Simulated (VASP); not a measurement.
# PbS (P1) in VASP: further runs

The runs below take PbS through single point, with PBE.

Program: VASP 6.6.1. These are calculated values, not measurements. Logs are shortened: lines on timing, memory, paths and dates and some standing lists are left out, and cuts for length are marked.

**1. The cell of the first run**

The typed cell holds 16 atoms: a = 8.388 Å, b = 8.388 Å, c = 8.388 Å, α = 60.00°, β = 60.00°, γ = 60.00°.

**2. Single point, PBE**

INCAR

```
  PREC = Accurate
  ENCUT = 520
  EDIFF = 1E-6
  ISMEAR = 0
  SIGMA = 0.01
  LREAL = Auto
  LASPH = T
  NELM = 100
  ALGO = Normal
  ISIF = 2
  LWAVE = F
  LCHARG = T
  GGA = PE
  LELF = T
  LVHAR = T
  NBANDS = 94
```

KPOINTS

```
regular mesh
0
Gamma
  3 3 3
```

POSCAR

```
PbS
1.0
    0.0000000000      5.9315000000      5.9315000000
    5.9315000000      0.0000000000      5.9315000000
    5.9315000000      5.9315000000      0.0000000000
Pb S
8 8
Direct
   -0.0063269372      0.0203152605      0.0298064253
    0.5139129810     -0.0144392990      0.0010037420
    0.0063244959      0.5118485942     -0.0238665211
    0.4493961246      0.5041867314      0.0017026900
    0.0026867791      0.0079689383      0.4713246458
    0.5385366447     -0.0002087859      0.4833301261
   -0.0071171640      0.4678983997      0.5177022639
    0.5164878875      0.4848765863      0.5024476331
    0.2493592619      0.2366406405      0.2837262433
    0.7101950856      0.2763655180      0.2543058373
    0.2602863755      0.7675196166      0.2486067314
    0.7282830056      0.7407929162      0.2838828678
    0.2193873065      0.2534246168      0.7772750297
    0.7540188547      0.2642719038      0.7593675067
    0.2062406515      0.8007569590      0.7620892655
    0.7823901516      0.7736745114      0.7377007211
```

Potentials or basis: VASP PAW PBE potentials, release 64 (Pb_d, S).

Launch:

```sh
$ cat potpaw_PBE.64/Pb_d/POTCAR potpaw_PBE.64/S/POTCAR > POTCAR
$ mpirun -np 1 vasp_std > vasp.out
```

OUTCAR:

```text
PREC = Accurate
   ENCUT = 520
   EDIFF = 1E-6
   ISMEAR = 0
   LREAL = Auto
   LASPH = T
   NELM = 100
   ISIF = 2
   GGA = PE

 ion  position               nearest neighbor table
   1  0.994  0.020  0.030-  13 2.73  10 2.88  11 2.89  15 2.91  14 3.03  12 3.24   5 3.69   6 3.82
                             3 3.97   7 4.05   2 4.11   4 4.12
   2  0.514  0.986  0.001-  11 2.80  16 2.84  12 2.96  14 3.09  13 3.09   9 3.17   3 4.06   4 4.11
                             1 4.11   5 4.12
   3  0.006  0.512  0.976-  13 2.73  16 2.76  15 2.93  10 3.17  12 3.20   9 3.28   4 3.80   1 3.97
                             2 4.06   7 4.10   8 4.13
   4  0.449  0.504  0.002-   9 2.82  15 2.90  14 2.91  10 3.06  11 3.08   3 3.80   8 4.01   7 4.09
                             2 4.11   1 4.12
   5  0.003  0.008  0.471-  16 2.72  11 2.76   9 2.85  15 2.97  10 3.04  14 3.24   1 3.69   6 3.88
                             7 4.02   8 4.05   2 4.12
   6  0.539  1.000  0.483-  10 2.70  12 2.75   9 2.92  16 2.96  15 3.20  13 3.27   1 3.82   5 3.88
                             8 4.06
   7  0.993  0.468  0.518-  14 2.63   9 2.77  13 2.90  12 2.97  16 3.17  11 3.37   8 3.99   5 4.02
                             1 4.05   4 4.09   3 4.10
   8  0.516  0.485  0.502-  10 2.73  12 2.78  14 2.94  11 3.03  13 3.15  15 3.43   7 3.99   4 4.01
                             5 4.05   6 4.06   3 4.13
   9  0.249  0.237  0.284-   7 2.77   4 2.82   5 2.85   6 2.92   2 3.17   3 3.28
  10  0.710  0.276  0.254-   6 2.70   8 2.73   1 2.88   5 3.04   4 3.06   3 3.17
  11  0.260  0.768  0.249-   5 2.76   2 2.80   1 2.89   8 3.03   4 3.08   7 3.37
  12  0.728  0.741  0.284-   6 2.75   8 2.78   2 2.96   7 2.97   3 3.20   1 3.24
  13  0.219  0.253  0.777-   3 2.73   1 2.73   7 2.90   2 3.09   8 3.15   6 3.27
  14  0.754  0.264  0.759-   7 2.63   4 2.91   8 2.94   1 3.03   2 3.09   5 3.24
  15  0.206  0.801  0.762-   4 2.90   1 2.91   3 2.93   5 2.97   6 3.20   8 3.43
  16  0.782  0.774  0.738-   5 2.72   3 2.76   2 2.84   6 2.96   7 3.17

  LATTYP: Found a face centered cubic cell.
 ALAT       =    11.8630000000

  Lattice vectors:

 A1 = (   0.0000000000,   5.9315000000,   5.9315000000)
 A2 = (   5.9315000000,   0.0000000000,   5.9315000000)
 A3 = (   5.9315000000,   5.9315000000,   0.0000000000)

Analysis of symmetry for initial positions (statically):
=====================================================================
 Subroutine PRICEL returns:
 Original cell was already a primitive cell.

 Routine SETGRP: Setting up the symmetry group for a
 face centered cubic supercell.

 Subroutine GETGRP returns: Found  1 space group operations
 (whereof  1 operations were pure point group operations)
 out of a pool of 48 trial point group operations.

The static configuration has the point symmetry C_1 .

Analysis of symmetry for dynamics (positions and initial velocities):
=====================================================================
 Subroutine PRICEL returns:
 Original cell was already a primitive cell.

 Routine SETGRP: Setting up the symmetry group for a
 face centered cubic supercell.

 Subroutine GETGRP returns: Found  1 space group operations
 (whereof  1 operations were pure point group operations)
 out of a pool of 48 trial point group operations.

The dynamic configuration has the point symmetry C_1 .

 Subroutine INISYM returns: Found  1 space group operations
 (whereof  1 operations are pure point group operations),
 and found     1 'primitive' translations

----------------------------------------------------------------------------------------

                                     Primitive cell

  volume of cell :     417.3723

  direct lattice vectors                    reciprocal lattice vectors
     0.000000000  5.931500000  5.931500000    -0.084295709  0.084295709  0.084295709
     5.931500000  0.000000000  5.931500000     0.084295709 -0.084295709  0.084295709
     5.931500000  5.931500000  0.000000000     0.084295709  0.084295709 -0.084295709

  length of vectors
     8.388407745  8.388407745  8.388407745     0.146004451  0.146004451  0.146004451

  position of ions in fractional coordinates (direct lattice)
     0.993673063  0.020315260  0.029806425
     0.513912981  0.985560701  0.001003742
     0.006324496  0.511848594  0.976133479
     0.449396125  0.504186731  0.001702690
     0.002686779  0.007968938  0.471324646
     0.538536645  0.999791214  0.483330126
[... 8 lines left out ...]
     0.206240652  0.800756959  0.762089266
     0.782390152  0.773674511  0.737700721

  ion indices of the primitive-cell ions
   primitive index   ion index
                 1           1
                 2           2
                 3           3
                 4           4
                 5           5
                 6           6
[... 8 lines left out ...]
                15          15
                16          16

----------------------------------------------------------------------------------------

 KPOINTS: regular mesh

Automatic generation of k-mesh.
 Grid dimensions read from file:
 generate k-points for:    3    3    3

 Generating k-lattice:

  Cartesian coordinates                     Fractional coordinates (reciprocal lattice)
    -0.028098570  0.028098570  0.028098570     0.333333333  0.000000000  0.000000000
     0.028098570 -0.028098570  0.028098570     0.000000000  0.333333333  0.000000000
     0.028098570  0.028098570 -0.028098570     0.000000000  0.000000000  0.333333333

  Length of vectors
     0.048668150  0.048668150  0.048668150

  Shift w.r.t. Gamma in fractional coordinates (k-lattice)
     0.000000000  0.000000000  0.000000000

 Subroutine IBZKPT returns following result:
 ===========================================

 Found     14 irreducible k-points:

 Following reciprocal coordinates:
            Coordinates               Weight
  0.000000  0.000000  0.000000      1.000000
  0.333333  0.000000  0.000000      2.000000
  0.000000  0.333333  0.000000      2.000000
  0.000000  0.000000  0.333333      2.000000
  0.333333  0.333333  0.333333      2.000000
  0.333333  0.333333  0.000000      2.000000
  0.000000  0.333333  0.333333      2.000000
  0.333333  0.000000  0.333333      2.000000
 -0.333333  0.333333  0.000000      2.000000
  0.000000 -0.333333  0.333333      2.000000
  0.333333  0.000000 -0.333333      2.000000
  0.333333  0.333333 -0.333333      2.000000
 -0.333333  0.333333 -0.333333      2.000000
  0.333333 -0.333333 -0.333333      2.000000
   k-points           NKPTS =     14   k-points in BZ     NKDIM =     14   number of bands    NBANDS=     94
   number of dos      NEDOS =    301   number of ions     NIONS =     16
   total plane-waves  NPLWV = 262144
   dimension x,y,z NGX =    64 NGY =   64 NGZ =   64
   dimension x,y,z NGXF=   128 NGYF=  128 NGZF=  128
   ions per type =               8   8
   NGX,Y,Z   is equivalent  to a cutoff of  12.68, 12.68, 12.68 a.u.
   NGXF,Y,Z  is equivalent  to a cutoff of  25.37, 25.37, 25.37 a.u.
 SYSTEM =  unknown system
   PREC   = accura    normal or accurate (medium, high low for compatibility)
   ISTART =      0    job   : 0-new  1-cont  2-samecut
   ICHARG =      2    charge: 1-file 2-atom 10-const
   ISPIN  =      1    spin polarized calculation?
   LNONCOLLINEAR =      F non collinear calculations
   LSORBIT =      F    spin-orbit coupling
   LASPH  =      T    aspherical Exc in radial PAW
   ENCUT  =  520.0 eV  38.22 Ry    6.18 a.u.  15.60 15.60 15.60*2*pi/ulx,y,z
   NELM   =    100;   NELMIN=  2; NELMDL= -5     # of ELM steps
   EDIFF  = 0.1E-05   stopping-criterion for ELM
   LREAL  =      T    real-space projection
   EDIFFG = 0.1E-04   stopping-criterion for IOM
   NSW    =      0    number of steps for IOM
   IBRION =     -1    ionic relax: 0-MD 1-quasi-New 2-CG
   NFREE  =      0    steps in history (QN), initial steepest desc. (CG)
   ISIF   =      2    stress and relaxation
   ISYM   =      2    0-nonsym 1-usesym 2-fastsym
   POTIM  = 0.5000    time-step for ionic-motion
   TEBEG  =    0.0;   TEEND  =   0.0 temperature during run
   PSTRESS=    0.0 pullay stress
   NELECT =     160.0000    total number of electrons
   NUPDOWN=      -1.0000    fix difference up-down
   EMIN   =  10.00;   EMAX   =-10.00  energy-range for DOS
   EFERMI =   0.00;   METHOD = LEGACY
   ISMEAR =     0;   SIGMA  =   0.01  broadening in eV -4-tet -1-fermi 0-gaus
   EFERMI_NEDOS =   21; number of points for ismear=-14 and -15
   IALGO  =     38    algorithm
   IMIX   =      4    mixing-type and parameters
     AMIX     =   0.40;   BMIX     =  1.00
     AMIX_MAG =   1.60;   BMIX_MAG =  1.00
  volume/ion in A,a.u.               =      26.09       176.04
  Fermi-wavevector in a.u.,A,eV,Ry     =   1.189251  2.247359 19.242973  1.414319
  Thomas-Fermi vector in A             =   2.325363
   LORBIT       =      0    0 simple, 1 ext, 2 COOP (PROOUT), +10 PAW based schemes
   GGA     = PE    functional components
   LHFCALC =     F    Hartree Fock is set to
   AEXX    =    0.0000 exact exchange contribution
   IVDW    =     0    specifies the selected vdW correction
   LEPSILON=     F    determine dielectric tensor
   LRPA    =     F    only Hartree local field effects (RPA)
 non-spin polarized calculation
 Gauss-broadening in eV      SIGMA  =   0.01
  energy-cutoff  :      520.00
  volume of cell :      417.37
 maximum number of plane-waves:     11261
 NGX is ok and might be reduce to    64
   NGX = 31   NGY = 31   NGZ = 31

 number of electron     160.0000002 magnetization

 Free energy of the ion-electron system (eV)
  ---------------------------------------------------
  ext. energy  EPLUGINS =         0.00000000
  ---------------------------------------------------
  free energy    TOTEN  =       -68.92344430 eV

  energy without entropy =      -68.92344430  energy(sigma->0) =      -68.92344430

 E-fermi :   5.6775     XC(G=0):  -9.6593

 val. band max:        5.6325052592   @ k =   0.0000   0.0000   0.0000
 cond. band min:       6.2997861717   @ k =   0.0000   0.0000   0.0000
 fundamental gap:      0.6672809125
 Fermi energy:         5.6774509745

 k-point     1 :       0.0000    0.0000    0.0000
  band No.  band energies     occupation
      1     -11.1894      2.00000
      2     -11.1853      2.00000
      3     -11.1686      2.00000
      4     -11.1214      2.00000
      5     -11.1085      2.00000
      6     -11.0923      2.00000
[... 84 lines left out ...]
     91       8.2426      0.00000
     92       8.3330      0.00000

 k-point     2 :       0.3333    0.0000    0.0000
  band No.  band energies     occupation
      1     -11.1706      2.00000
      2     -11.1645      2.00000
      3     -11.1430      2.00000
      4     -11.1197      2.00000
      5     -11.1046      2.00000
      6     -11.0961      2.00000
[... 1129 lines left out ...]
     91       9.0950      0.00000
     92       9.3844      0.00000

 k-point    14 :       0.3333   -0.3333   -0.3333
  band No.  band energies     occupation
      1     -11.1531      2.00000
      2     -11.1471      2.00000
      3     -11.1291      2.00000
      4     -11.1230      2.00000
      5     -11.1103      2.00000
      6     -11.1022      2.00000
[... 84 lines left out ...]
     91       9.2354      0.00000
     92       9.3073      0.00000
 [bands above 92 left out]

------------------------ aborting loop because EDIFF is reached ----------------------------------------

  FORCE on cell =-STRESS in cart. coord.  units (eV):
  Direction    XX          YY          ZZ          XY          YZ          ZX
  --------------------------------------------------------------------------------------
  -------------------------------------------------------------------------------------
  Total       10.4526137      7.3520226     13.4353244      0.0439595      0.8801330      0.0872908
  in kB       40.1247076     28.2223916     51.5745135      0.1687485      3.3785883      0.3350854
  external PRESSURE =      39.9738709 kB  Pullay stress =       0.0000000 kB

 VOLUME and BASIS-vectors are now :
 -----------------------------------------------------------------------------
  energy-cutoff  :      520.00
  volume of cell :      417.37
      direct lattice vectors                 reciprocal lattice vectors
     0.000000000  5.931500000  5.931500000    -0.084295709  0.084295709  0.084295709
     5.931500000  0.000000000  5.931500000     0.084295709 -0.084295709  0.084295709
     5.931500000  5.931500000  0.000000000     0.084295709  0.084295709 -0.084295709

 POSITION                                       TOTAL-FORCE (eV/Angst)
 -----------------------------------------------------------------------------------
      0.29730      6.07077      6.01447        -0.925031     -0.280921     -0.335520
      5.85181      3.05423      8.89413         0.096480      0.059139      0.060900
      8.82597      5.82745      3.07354         0.536179      0.133590      0.167925
      3.00068      2.67569      5.65618         0.146672      0.193526      0.426500
      2.84293      2.81160      0.06320         0.400770      0.521823      0.182364
      8.79713      6.06120      9.12459         0.395724     -0.160460     -1.194547
[... 8 lines left out ...]
      9.27002      5.74365      5.97301        -0.406126      0.292798     -0.201664
      8.96472      9.01642      9.22980         0.014908     -0.202342     -1.029043
 -----------------------------------------------------------------------------------
    total drift:                                0.006426     -0.002546      0.007537

  FREE ENERGIE OF THE ION-ELECTRON SYSTEM (eV)
  ---------------------------------------------------
  free  energy   TOTEN  =       -68.9234443025 eV

  energy  without entropy=      -68.9234443025  energy(sigma->0) =      -68.92344430
```

Run time: 9.3 min. Hardware: 1 thread of Intel Xeon 6975P-C (Granite Rapids), shared host; peak memory 0.74 GiB.

Results:

* Free energy: -68.9234 eV
* Pressure: 4.0 GPa
* Largest force: 1.269 eV/Å
* Band gap on the k mesh: 0.67 eV

Forces in eV/Å, atoms in the order of the input:
```
Pb  -0.925 -0.281 -0.336
Pb   0.096  0.059  0.061
Pb   0.536  0.134  0.168
Pb   0.147  0.194  0.426
Pb   0.401  0.522  0.182
Pb   0.396 -0.160 -1.195
Pb   0.288 -0.007  0.841
Pb   0.621 -0.274 -0.097
S   -0.340 -0.293  0.645
S    0.062 -0.012  0.754
S   -0.340  0.100 -0.248
S   -0.295 -0.194  0.309
S   -0.331  0.300  0.450
S    0.074 -0.178 -0.732
S   -0.406  0.293 -0.202
S    0.015 -0.202 -1.029
```

Caveat: the cell stands under pressure; spin-orbit coupling is left out, which moves the levels of the heavy elements; an odd mesh through Γ misses points on the zone boundary, where band edges can lie; forces of over 1 eV/Å act on the atoms, so gaps and moduli don't describe the material at rest.

**3. Single point, PBE**

INCAR

```
PREC = Accurate
ENCUT = 520
EDIFF = 1E-7
ISMEAR = 0
SIGMA = 0.01
LREAL = Auto
LASPH = T
NELM = 80
ALGO = Normal
ISIF = 2
LWAVE = F
LCHARG = F
GGA = PE
NBANDS = 94
```

KPOINTS

```
Automatic mesh
0
Gamma
  3 3 3
```

POSCAR

```
PbS
1.0
    0.0000000000      5.9315000000      5.9315000000
    5.9315000000      0.0000000000      5.9315000000
    5.9315000000      5.9315000000      0.0000000000
Pb S
8 8
Direct
    0.0035480474      0.0401652460      0.0107204117
    0.4857217169     -0.0334112996      0.0122660621
    0.0338792547      0.5003947733     -0.0176477420
    0.5163116271      0.4932565831     -0.0097072820
   -0.0132368575     -0.0168257186      0.5204488375
    0.5067874520     -0.0164806814      0.5094452802
   -0.0266038253      0.5032300868      0.4834383924
    0.5074933963      0.5121174359      0.4744870453
    0.2299737219      0.2486644764      0.2987522411
    0.7777430103      0.2759478355      0.2209029434
    0.2577398253      0.7528084000      0.2547206534
    0.7056519471      0.7912785462      0.2443452585
    0.2168932369      0.2925439403      0.7374393272
    0.7385021199      0.2341327272      0.7874258633
    0.2616885858      0.7453719096      0.7757748492
    0.7219682458      0.7726988471      0.7875930667
```

Potentials or basis: VASP PAW PBE potentials, release 64 (Pb_d, S).

Launch:

```sh
$ cat potpaw_PBE.64/Pb_d/POTCAR potpaw_PBE.64/S/POTCAR > POTCAR
$ mpirun -np 1 vasp_std > vasp.out
```

Run time: 25 min. Hardware: 1 thread of Intel Xeon Platinum 8259CL at 2.50GHz (Skylake/Cascade Lake), shared host; peak memory 0.74 GiB.

It converged, with:

| Property | Result |
| --- | --- |
| Free energy | -68.6111 eV |
| Pressure | 4.3 GPa |
| Largest force | 2.308 eV/Å |
| Band gap on the k mesh | 0.56 eV |

Forces on the atoms (eV/Å):
```
Pb  -1.092 -0.464 -0.456
Pb   1.865 -0.553  1.242
Pb   0.355  0.097 -0.141
Pb   0.122  0.084 -0.498
Pb   0.226  0.146  0.648
Pb   0.357 -0.469  0.019
Pb   0.311  0.521 -0.040
Pb   0.235  0.404 -0.281
S   -0.440 -0.329  0.151
S    0.929  0.488 -0.662
S    0.234  0.010 -1.315
S   -0.287  0.727  0.125
S   -0.252  0.034  0.136
S   -0.393 -0.283  0.571
S   -0.251 -0.668  0.510
S   -1.920  0.254 -0.008
```

Stress tensor (GPa, compression positive):
```
 5.67  0.03 -0.14
 0.03  3.26  0.16
-0.14  0.16  3.97
```

Levels at points of the mesh, in eV from the valence-band top:
| k point | band 78 | band 79 | band 80 | band 81 | band 82 | band 83 |
| --- | --- | --- | --- | --- | --- | --- |
| (0.00, 0.00, 0.00) | -0.27 | -0.13 | 0.00 | 0.56 | 0.73 | 0.84 |

Caveat: the cell stands under pressure; spin-orbit coupling is left out, which moves the levels of the heavy elements; an odd mesh through Γ misses points on the zone boundary, where band edges can lie; forces of over 1 eV/Å act on the atoms, so gaps and moduli don't describe the material at rest.
